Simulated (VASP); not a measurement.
Sn (diamond): the bulk modulus from VASP (plane waves, PAW) at several levels of theory. Static lattice, third-order Birch-Murnaghan fit over five volumes.

```
level        bulk modulus (GPa)  error against measurement
-----------  ------------------  -------------------------
LDA                        44.4                     +3.8 %
PBE                        35.2                    -17.8 %
PBEsol                     40.8                     -4.7 %
RPBE                       31.4                    -26.7 %
AM05                       39.0                     -8.8 %
PBE-D3(BJ)                 38.4                    -10.3 %
PBE-D4                     39.6                     -7.4 %
optB88-vdW                 36.3                    -15.2 %
rev-vdW-DF2                37.0                    -13.5 %
SCAN                       39.4                     -7.9 %
r2SCAN                     42.9                     +0.3 %
```

Measured: 42.8 GPa at 0 K (as given by Daniel Mejia-Rodriguez et al., Physical Review B (2018), arXiv:1807.09216; 0 K value with the zero-point phonon effect removed).

The cell of the LDA run:

```cif
data_Sn8
_chemical_formula_sum 'Sn8'
_space_group_name_H-M_alt 'Fd-3m :1'
_space_group_IT_number 227
_space_group_name_Hall 'F 4d 2 3 -1d'
_cell_length_a 6.47525
_cell_length_b 6.47525
_cell_length_c 6.47525
_cell_angle_alpha 90.000
_cell_angle_beta 90.000
_cell_angle_gamma 90.000
loop_
_atom_site_label
_atom_site_type_symbol
_atom_site_symmetry_multiplicity
_atom_site_Wyckoff_symbol
_atom_site_fract_x
_atom_site_fract_y
_atom_site_fract_z
_atom_site_occupancy
Sn1 Sn 8 b 0.50000 0.50000 0.50000 1
```
(The calculation used a cell of 2 atoms; values per cell refer to that cell.)

Only levels that ran to the end are used. Left out are those held back, those with too coarse a band path, GW runs whose mesh misses a band edge, hybrids' fits of cells that aren't cubic and levels without matching references; a question may draw on a part of the rest.

The compound is Sn in the diamond structure, grey tin, stable below 13 °C.
